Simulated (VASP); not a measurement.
# CoSi6Ni2 in VASP: further runs

One slab, CoSi6Ni2, is run at these levels: RPBE, PBE+TS; tasks: relaxation of the atoms.

All numbers are computed with VASP 6.6.1; they aren't measurements. Logs are shortened: lines on timing, memory, paths and dates and some standing lists are left out, and cuts for length are marked.

## Step 1: The undisturbed slab

The cell holds a slab with vacuum, 9 atoms: a = 3.770 Å, b = 3.770 Å, c = 22.771 Å, α = 90.00°, β = 90.00°, γ = 120.00°.

## Step 2: Relaxation of the atoms, RPBE, collinear spin, ferromagnetic start (the (0 0 1) slab of CoSi4Ni, cut from the database cell, not relaxed)

INCAR

```
SYSTEM = CoSi6Ni2
PREC     = Accurate       ! precision mode
ENCUT    = 520            ! plane-wave cutoff, eV
EDIFF    = 1E-6           ! SCF threshold, eV
ISMEAR   = 0              ! smearing method
SIGMA    = 0.05           ! smearing width, eV
LREAL    = .FALSE.        ! projectors in reciprocal space
LASPH    = .TRUE.         ! aspherical terms in the spheres
NELM     = 100            ! most SCF steps
ALGO     = Normal         ! electronic algorithm
ISIF     = 2              ! what is computed and relaxed
LWAVE    = .FALSE.        ! write WAVECAR
LCHARG   = .FALSE.        ! write CHGCAR
ISPIN    = 2              ! spin polarisation
MAGMOM   = 0 0 0 0 0 0 1 1 2 ! initial moments
LORBIT   = 11             ! projections on sites
LMAXMIX  = 4              ! l up to which the mixer works
LDIPOL   = .TRUE.       
IDIPOL   = 3            
DIPOL    = 0.5 0.5 0.500
GGA      = RP             ! functional
IBRION   = 2              ! ionic algorithm
NSW      = 40             ! ionic steps
EDIFFG   = -0.01          ! ionic threshold
```

KPOINTS

```
regular mesh
0
G
  8 8 1
  0 0 0
```

POSCAR

```
CoSi6Ni2
1.0
    3.7704174394      0.0000000000      0.0000000000
   -1.8852087197      3.2652772854      0.0000000000
    0.0000000000      0.0000000000     22.7708028202
Si Ni Co
6 2 1
Selective dynamics
Direct
    0.0000000000      0.0000000000      0.3293691513  F F F
    0.6666666667      0.3333333333      0.4000500552  F F F
    0.3333333333      0.6666666667      0.4677947082  F F F
    0.0000000000      0.0000000000      0.5322052918  T T T
    0.6666666667      0.3333333333      0.5999499448  T T T
    0.3333333333      0.6666666667      0.6706308487  T T T
    0.3333333333      0.6666666667      0.3647096032  F F F
    0.0000000000      0.0000000000      0.6352903968  T T T
    0.6666666667      0.3333333333      0.5000000000  T T T
```

Potentials or basis: VASP PAW PBE potentials, release 64 (Si, Ni, Co).

Run with:

```sh
$ cat potpaw_PBE.64/Si/POTCAR potpaw_PBE.64/Ni/POTCAR potpaw_PBE.64/Co/POTCAR > POTCAR
$ mpirun -np 1 vasp_std > vasp.out
```

OUTCAR:

```text
SYSTEM = CoSi6Ni2
   PREC = Accurate
   ENCUT = 520
   EDIFF = 1E-6
   ISMEAR = 0
   LREAL = .FALSE.
   LASPH = .TRUE.
   NELM = 100
   ISIF = 2
   ISPIN = 2
   LORBIT = 11
   GGA = RP
   IBRION = 2
   NSW = 40
   EDIFFG = -0.01

 ion  position               nearest neighbor table
   1  0.000  0.000  0.329-   7 2.32   7 2.32   7 2.32   2 2.71   2 2.71   2 2.71
   2  0.667  0.333  0.400-   9 2.28   7 2.32   7 2.32   7 2.32   3 2.67   3 2.67   3 2.67   1 2.71
                             1 2.71   1 2.71
   3  0.333  0.667  0.468-   9 2.30   9 2.30   9 2.30   7 2.35   4 2.62   4 2.62   4 2.62   2 2.67
                             2 2.67   2 2.67
   4  0.000  0.000  0.532-   9 2.30   9 2.30   9 2.30   8 2.35   3 2.62   3 2.62   3 2.62   5 2.67
                             5 2.67   5 2.67
   5  0.667  0.333  0.600-   9 2.28   8 2.32   8 2.32   8 2.32   4 2.67   4 2.67   4 2.67   6 2.71
                             6 2.71   6 2.71
   6  0.333  0.667  0.671-   8 2.32   8 2.32   8 2.32   5 2.71   5 2.71   5 2.71
   7  0.333  0.667  0.365-   1 2.32   1 2.32   1 2.32   2 2.32   2 2.32   2 2.32   3 2.35
   8  0.000  0.000  0.635-   6 2.32   6 2.32   6 2.32   5 2.32   5 2.32   5 2.32   4 2.35
   9  0.667  0.333  0.500-   2 2.28   5 2.28   4 2.30   3 2.30   3 2.30   4 2.30   4 2.30   3 2.30

  LATTYP: Found a hexagonal cell.
 ALAT       =     3.7704174394
 C/A-ratio  =     6.0393320332

  Lattice vectors:

 A1 = (   3.7704174394,   0.0000000000,   0.0000000000)
 A2 = (  -1.8852087197,   3.2652772854,   0.0000000000)
 A3 = (   0.0000000000,   0.0000000000,  22.7708028202)

Analysis of symmetry for initial positions (statically):
=====================================================================
 Subroutine PRICEL returns:
 Original cell was already a primitive cell.

 Routine SETGRP: Setting up the symmetry group for a
 hexagonal supercell.

 Subroutine GETGRP returns: Found 12 space group operations
 (whereof  6 operations were pure point group operations)
 out of a pool of 24 trial point group operations.

The static configuration has the point symmetry C_3v.
 The point group associated with its full space group is D_3d.

Analysis of symmetry for dynamics (positions and initial velocities):
=====================================================================
 Subroutine PRICEL returns:
 Original cell was already a primitive cell.

 Routine SETGRP: Setting up the symmetry group for a
 hexagonal supercell.

 Subroutine GETGRP returns: Found 12 space group operations
 (whereof  6 operations were pure point group operations)
 out of a pool of 24 trial point group operations.

The dynamic configuration has the point symmetry C_3v.
 The point group associated with its full space group is D_3d.

Analysis of constrained symmetry for selective dynamics:
=====================================================================
 Subroutine PRICEL returns:
 Original cell was already a primitive cell.

 Routine SETGRP: Setting up the symmetry group for a
 hexagonal supercell.

 Subroutine GETGRP returns: Found  6 space group operations
 (whereof  6 operations were pure point group operations)
 out of a pool of 24 trial point group operations.

The constrained configuration has the point symmetry C_3v.

Analysis of structural, dynamic, and magnetic symmetry:
=====================================================================
 Subroutine PRICEL returns:
 Original cell was already a primitive cell.

 Routine SETGRP: Setting up the symmetry group for a
 hexagonal supercell.

 Subroutine GETGRP returns: Found  6 space group operations
 (whereof  6 operations were pure point group operations)
 out of a pool of 24 trial point group operations.

The overall configuration has the point symmetry C_3v.

 Subroutine INISYM returns: Found  6 space group operations
 (whereof  6 operations are pure point group operations),
 and found     1 'primitive' translations

----------------------------------------------------------------------------------------

                                     Primitive cell

[... 139 lines left out ...]
  ---------------------------------------------------
  free energy    TOTEN  =       -49.17591551 eV

  energy without entropy =      -49.17041320  energy(sigma->0) =      -49.17316435

------------------------ aborting loop because EDIFF is reached ----------------------------------------

  FORCE on cell =-STRESS in cart. coord.  units (eV):
  Direction    XX          YY          ZZ          XY          YZ          ZX
  --------------------------------------------------------------------------------------
  -------------------------------------------------------------------------------------
  Total        3.2847125      3.2847125      2.0507708      0.0000000      0.0000000      0.0000000
  in kB       18.7724130     18.7724130     11.7203309      0.0000000      0.0000000      0.0000000
  external PRESSURE =      16.4217190 kB  Pullay stress =       0.0000000 kB
[... 24 lines left out ...]
  FREE ENERGIE OF THE ION-ELECTRON SYSTEM (eV)
  ---------------------------------------------------
  free  energy   TOTEN  =       -49.1759155074 eV

  energy  without entropy=      -49.1704131968  energy(sigma->0) =      -49.17316435

 dipolmoment           0.000000      0.000000     -0.001379 electrons x Angstroem

--------------------------------------- Ionic step        2  -------------------------------------------

 number of electron      52.9999997 magnetization      -0.0000181

------------------------ aborting loop because EDIFF is reached ----------------------------------------
[... 75 lines left out ...]
  FREE ENERGIE OF THE ION-ELECTRON SYSTEM (eV)
  ---------------------------------------------------
  free  energy   TOTEN  =       -49.2421289092 eV

  energy  without entropy=      -49.2396882927  energy(sigma->0) =      -49.24090860

[... ionic steps 4 to 10 ...]

--------------------------------------- Ionic step       11  -------------------------------------------

 number of electron      52.9999994 magnetization      -0.0000010

------------------------ aborting loop because EDIFF is reached ----------------------------------------
[... 40 lines left out ...]
 number of electron      52.9999994 magnetization      -0.0000010

------------------------ aborting loop because EDIFF is reached ----------------------------------------

 vacuum level on the upper side and lower side of the slab       (xc-potential included)        -0.048        -0.152

  FORCE on cell =-STRESS in cart. coord.  units (eV):
  Direction    XX          YY          ZZ          XY          YZ          ZX
  --------------------------------------------------------------------------------------
  -------------------------------------------------------------------------------------
  Total        2.8104209      2.8104209     -0.3931931      0.0000000      0.0000000     -0.0000000
  in kB       16.0617957     16.0617957     -2.2471324      0.0000000      0.0000000     -0.0000000
  external PRESSURE =       9.9588197 kB  Pullay stress =       0.0000000 kB
[... 30 lines left out ...]
--------------------------------------- Ionic step       13  -------------------------------------------

 number of electron      52.9999994 magnetization      -0.0000008

 dipolmoment           0.000000      0.000000      0.008095 electrons x Angstroem

 Free energy of the ion-electron system (eV)
  ---------------------------------------------------
  ext. energy  EPLUGINS =         0.00000000
  ---------------------------------------------------
  free energy    TOTEN  =       -49.26606299 eV

  energy without entropy =      -49.26219434  energy(sigma->0) =      -49.26412867

 E-fermi :   1.5860     XC(G=0):  -5.6515

 val. band max:        1.5411121831   @ k =   0.1250   0.1250   0.0000
 cond. band min:       1.5913339782   @ k =   0.3750   0.2500   0.0000
 fundamental gap:      0.0502217951
 Fermi energy:         1.5859642886

 spin component 1

 k-point     1 :       0.0000    0.0000    0.0000
  band No.  band energies     occupation
      1     -11.4474      1.00000
      2     -10.4858      1.00000
      3      -8.9676      1.00000
      4      -6.6288      1.00000
      5      -4.4891      1.00000
      6      -2.8018      1.00000
[... 349 lines left out ...]
     32       4.4329      0.00000
     33       5.2684      0.00000
 Fermi energy:         1.5859642886

 spin component 2

 k-point     1 :       0.0000    0.0000    0.0000
  band No.  band energies     occupation
      1     -11.4474      1.00000
      2     -10.4858      1.00000
      3      -8.9676      1.00000
      4      -6.6288      1.00000
      5      -4.4891      1.00000
      6      -2.8018      1.00000
[... 349 lines left out ...]
     32       4.4329      0.00000
     33       5.2684      0.00000

------------------------ aborting loop because EDIFF is reached ----------------------------------------

 vacuum level on the upper side and lower side of the slab       (xc-potential included)         0.015        -0.075

  FORCE on cell =-STRESS in cart. coord.  units (eV):
  Direction    XX          YY          ZZ          XY          YZ          ZX
  --------------------------------------------------------------------------------------
  -------------------------------------------------------------------------------------
  Total        2.7956019      2.7956019     -0.4215526     -0.0000000      0.0000000     -0.0000000
  in kB       15.9771039     15.9771039     -2.4092089     -0.0000000      0.0000000     -0.0000000
  external PRESSURE =       9.8483329 kB  Pullay stress =       0.0000000 kB
[... 24 lines left out ...]
  FREE ENERGIE OF THE ION-ELECTRON SYSTEM (eV)
  ---------------------------------------------------
  free  energy   TOTEN  =       -49.2660629921 eV

  energy  without entropy=      -49.2621943448  energy(sigma->0) =      -49.26412867

 reached required accuracy - stopping structural energy minimisation

 vacuum level on the upper side and lower side of the slab         6.139         6.037

 total charge

# of ion       s       p       d       tot
------------------------------------------
    1        0.827   0.757   0.000   1.584
    2        0.722   0.871   0.000   1.593
    3        0.725   0.858   0.000   1.582
    4        0.725   0.854   0.000   1.579
    5        0.719   0.872   0.000   1.592
    6        0.817   0.789   0.000   1.606
    7        0.564   0.710   8.428   9.701
    8        0.563   0.722   8.428   9.713
    9        0.532   0.757   7.566   8.856
--------------------------------------------------
tot          6.195   7.190  24.421  37.806

 magnetization (x)

# of ion       s       p       d       tot
------------------------------------------
    1       -0.000  -0.000   0.000  -0.000
    2        0.000   0.000   0.000   0.000
    3        0.000  -0.000   0.000  -0.000
    4       -0.000  -0.000   0.000  -0.000
    5       -0.000  -0.000   0.000  -0.000
    6       -0.000   0.000   0.000  -0.000
    7        0.000  -0.000   0.000   0.000
    8        0.000   0.000  -0.000  -0.000
    9        0.000   0.000  -0.000  -0.000
--------------------------------------------------
tot         -0.000  -0.000   0.000   0.000
```

Run time: 21 min. Hardware: 1 thread of Intel Xeon 6975P-C (Granite Rapids), shared host; peak memory 0.58 GiB.

Results:

```
Free energy                                           : -49.2661 eV
Energy gained by relaxing                             : 10.0 meV/atom
Ionic steps                                           : 13
Band gap on the k mesh                                : none (metal or under the smearing width)
Net moment                                            : 0.00 μB per cell
Valence electrons inside the program's atomic spheres : Si 1.58, 1.59, 1.61; Ni 9.70, 9.71; Co 8.86
```

The path:
```tsv
step	energy change (eV)	largest force (eV/Å)	pressure (GPa)
1	0.0000	0.7415	1.64
2	-0.0485	0.7605	1.65
3	-0.0662	0.7599	1.64
4	-0.0745	0.7285	1.59
5	-0.0751	0.7183	1.58
6	-0.0798	0.7205	1.50
7	-0.0826	0.7214	1.37
8	-0.0866	0.7109	1.25
9	-0.0901	0.6875	1.00
10	-0.0901	0.6856	0.97
11	-0.0901	0.6823	1.00
12	-0.0901	0.6826	1.00
13	-0.0901	0.6837	0.98
```

Final structure:
```cif
data_structure
_symmetry_space_group_name_H-M 'P 1'
_symmetry_Int_Tables_number 1
_cell_length_a 3.7704
_cell_length_b 3.7704
_cell_length_c 22.7708
_cell_angle_alpha 90.000
_cell_angle_beta 90.000
_cell_angle_gamma 120.000
_cell_volume 280.34
loop_
_atom_site_label
_atom_site_type_symbol
_atom_site_fract_x
_atom_site_fract_y
_atom_site_fract_z
_atom_site_occupancy
Si1 Si 0.00000 0.00000 0.32937 1
Si2 Si 0.66667 0.33333 0.40005 1
Si3 Si 0.33333 0.66667 0.46779 1
Si4 Si 0.00000 0.00000 0.53669 1
Si5 Si 0.66667 0.33333 0.60458 1
Si6 Si 0.33333 0.66667 0.67161 1
Ni1 Ni 0.33333 0.66667 0.36471 1
Ni2 Ni 0.00000 0.00000 0.64198 1
Co1 Co 0.66667 0.33333 0.50247 1
```

Levels at points of the mesh, in eV from the Fermi level:
Spin up:
```csv
k point,band 25,band 26,band 27,band 28,band 29,band 30
"(0.00, 0.00, 0.00)",1.31,1.54,1.69,2.37,2.37,2.56
"(0.50, 0.00, 0.00)",-1.31,-1.15,-1.08,0.40,0.91,1.29
```
Spin down:
| k point | band 24 | band 25 | band 26 | band 27 | band 28 | band 29 | band 30 | band 31 |
| --- | --- | --- | --- | --- | --- | --- | --- | --- |
| (0.00, 0.00, 0.00) | 1.31 | 1.31 | 1.54 | 1.69 | 2.37 | 2.37 | 2.56 | 2.78 |
| (0.50, 0.00, 0.00) | -1.47 | -1.31 | -1.15 | -1.08 | 0.40 | 0.91 | 1.29 | 1.56 |

Caveat: the starting moments collapsed, and a magnetic state may lie lower; the PAW data sets were made with another functional, which shifts forces and pressure a little.

## Step 3: Relaxation of the atoms, PBE+TS, collinear spin, ferromagnetic start (the (0 0 1) slab of CoSi4Ni, cut from the database cell, not relaxed)

INCAR

```
PREC = Accurate ; ENCUT = 520
EDIFF = 1E-6 ; ISMEAR = 0
SIGMA = 0.05 ; LREAL = False
LASPH = True ; NELM = 150
ALGO = Normal ; ISIF = 2
LWAVE = False ; LCHARG = False
ISPIN = 2 ; MAGMOM = 0 0 0 0 0 0 1 1 2
LORBIT = 11 ; LMAXMIX = 4
LDIPOL = True ; IDIPOL = 3
DIPOL = 0.5 0.5 0.500 ; GGA = PE
IVDW = 2 ; IBRION = 2
NSW = 40 ; EDIFFG = -0.005
```

KPOINTS

```
Automatic mesh
0
Gamma
  8 8 1
```

POSCAR is that of step 2.

Potentials or basis: VASP PAW PBE potentials, release 64 (Si, Ni, Co).

Run with:

```sh
$ cat potpaw_PBE.64/Si/POTCAR potpaw_PBE.64/Ni/POTCAR potpaw_PBE.64/Co/POTCAR > POTCAR
$ mpirun -np 1 vasp_std > vasp.out
```

Wall time 25 min (1 thread of Intel Xeon 6975P-C (Granite Rapids), shared host); peak memory 0.59 GiB.

Results (log left out):

| Quantity | Value |
| --- | --- |
| Free energy | -56.0481 eV |
| Energy gained by relaxing | 7.6 meV/atom |
| Ionic steps | 19 |
| Band gap on the k mesh | none (metal or under the smearing width) |
| Net moment | 0.00 μB per cell |
| Valence electrons inside the program's atomic spheres | Si 1.58, 1.60, 1.59, 1.61; Ni 9.71, 9.75; Co 8.91 |
| Hirshfeld charges | Si +0.01, -0.03, +0.00; Ni +0.02; Co -0.01 e |
| Dispersion energy per atom | -0.384 eV |

The path:
```
step  energy change (eV)  largest force (eV/Å)  pressure (GPa)
   1              0.0000                0.8604           -0.79
   2             -0.0480                0.8717           -0.73
   3             -0.0632                0.8403           -0.65
   4             -0.0634                0.8434           -0.65
   5             -0.0673                0.8515           -0.64
   6             -0.0672                0.8513           -0.64
   7             -0.0678                0.8523           -0.62
   8             -0.0678                0.8524           -0.63
   9             -0.0678                0.8524           -0.64
  10             -0.0678                0.8529           -0.63
  11             -0.0680                0.8546           -0.67
  12             -0.0680                0.8576           -0.73
  13             -0.0680                0.8569           -0.70
  14             -0.0680                0.8582           -0.70
  15             -0.0681                0.8582           -0.72
  16             -0.0681                0.8578           -0.72
  17             -0.0680                0.8578           -0.71
  18             -0.0680                0.8578           -0.71
  19             -0.0681                0.8576           -0.72
```

Final structure:
```
CELL_PARAMETERS angstrom
3.77042 0.00000 0.00000
-1.88521 3.26528 0.00000
0.00000 0.00000 22.77080
ATOMIC_POSITIONS crystal
Si 0.00000 0.00000 0.32937
Si 0.66667 0.33333 0.40005
Si 0.33333 0.66667 0.46779
Si 0.00000 0.00000 0.53418
Si 0.66667 0.33333 0.60194
Si 0.33333 0.66667 0.66723
Ni 0.33333 0.66667 0.36471
Ni 0.00000 0.00000 0.63791
Co 0.66667 0.33333 0.50093
```

Levels at points of the mesh, in eV from the Fermi level:
Spin up:
| k point | band 24 | band 25 | band 26 | band 27 | band 28 | band 29 | band 30 | band 31 |
| --- | --- | --- | --- | --- | --- | --- | --- | --- |
| (0.00, 0.00, 0.00) | 1.30 | 1.30 | 1.49 | 1.73 | 2.31 | 2.31 | 2.48 | 2.67 |
| (0.50, 0.00, 0.00) | -1.53 | -1.29 | -1.14 | -1.14 | 0.42 | 0.93 | 1.29 | 1.57 |
Spin down:
| k point | band 25 | band 26 | band 27 | band 28 | band 29 | band 30 |
| --- | --- | --- | --- | --- | --- | --- |
| (0.00, 0.00, 0.00) | 1.30 | 1.49 | 1.73 | 2.31 | 2.31 | 2.48 |
| (0.50, 0.00, 0.00) | -1.29 | -1.14 | -1.14 | 0.42 | 0.93 | 1.29 |

Caveat: the starting moments collapsed, and a magnetic state may lie lower; atom-pairwise D2, TS and ULG terms overbind metals.
